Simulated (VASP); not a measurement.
# Ho: phonons from a supercell

How does the lattice of Ho vibrate? The start is a cell from a database of measured crystal structures.

Main program and level: VASP 6.6.1; LDA, 4f electrons in the core; plane waves and PAW (Ho_3).

## 1. The starting structure

Symmetry: P6_3/mmc, No. 194, hexagonal system. The conventional cell has a = 3.577 Å, b = 3.577 Å, c = 5.616 Å, α = 90.00°, β = 90.00°, γ = 120.00°. Nearest to Ho lie 12 Ho at 3.49 to 3.58 Å.

Structure file:

```
Ho
1.0
     3.57730    0.00000    0.00000
    -1.78865    3.09803    0.00000
     0.00000    0.00000    5.61580
Ho
2
Cartesian
  1.7887 1.0327 4.2119
  0.0000 2.0654 1.4040
```

## 2. Relax the host

Cell and atoms are relaxed first, so that later runs start from this functional's own cell.

INCAR reads:

```
SYSTEM = Ho
PREC = Accurate
ENCUT = 350
EDIFF = 1E-06
NELM = 120
ISMEAR = 1
SIGMA = 0.15
LREAL = .FALSE.
ALGO = Normal
GGA = CA
NBANDS = 15
LASPH = .TRUE.
LORBIT = 11
LWAVE = .FALSE.
LCHARG = .FALSE.
KPAR = 4
IBRION = 2
NSW = 40
ISIF = 3
EDIFFG = -0.02
POTIM = 0.4
```

POSCAR reads:

```
Ho
1.0
    3.5773000000      0.0000000000      0.0000000000
   -1.7886500000      3.0980326770      0.0000000000
    0.0000000000      0.0000000000      5.6158000000
Ho
2
Direct
    0.6666666667      0.3333333333      0.7500000000
    0.3333333333      0.6666666667      0.2500000000
```

KPOINTS reads:

```
Automatic mesh
0
Gamma
11 11 6
0 0 0
```

Potentials, in the order of the species: Ho_3 (PBE family, release 64).

The run is started by

```
$ mpirun -np 4 vasp_std
```

The runs that follow: relax the host again, on a new basis; tight relaxation; force constants in the supercell.

What does the calculation give for the highest frequency?

The spectrum reaches 115 cm⁻¹, and its lowest point lies at 0 cm⁻¹. No mode is imaginary, so the structure is a local minimum as far as this supercell can tell. Frequencies between the wave vectors that fit the supercell are interpolated.

* highest frequency: 115 cm⁻¹
* lowest frequency: -8.1e-7 cm⁻¹
* zero point energy: 14.3 meV/atom
* heat capacity 300: 24.6 J/K/mol of atoms

The relaxed cell's volume lies -9.7 % from the database cell's, so the frequencies belong to that other cell.

Wall times in the study that this comes from, which may hold more runs than are used here (VASP, LDA, Ho, cutoff 350 eV), all on 4 MPI ranks of AMD EPYC 9R45 (Zen 5), shared host:

| run | atoms | k-mesh | runs | wall time |
| --- | --- | --- | --- | --- |
| cell relaxation | 2 | 11×11×6 | 3 | 5 to 15 s each |
| finite displacements | 36 | 4×4×3 | 1 | 67 min |

[Lines on the potential files, build, host, timing and source positions are cut from VASP's logs without a mark.]

[Logs are printed without paths, hosts, clocks, repeated set-up lines and the standing remarks that a program may print on its own settings, such as how far it seeks lower states.]

[Hosts, paths, dates, database ids (printed as entryN), source tags and the programs' standing remarks are cut or masked in the printed files.]

[Runs that stopped without an error message from VASP are left out.]
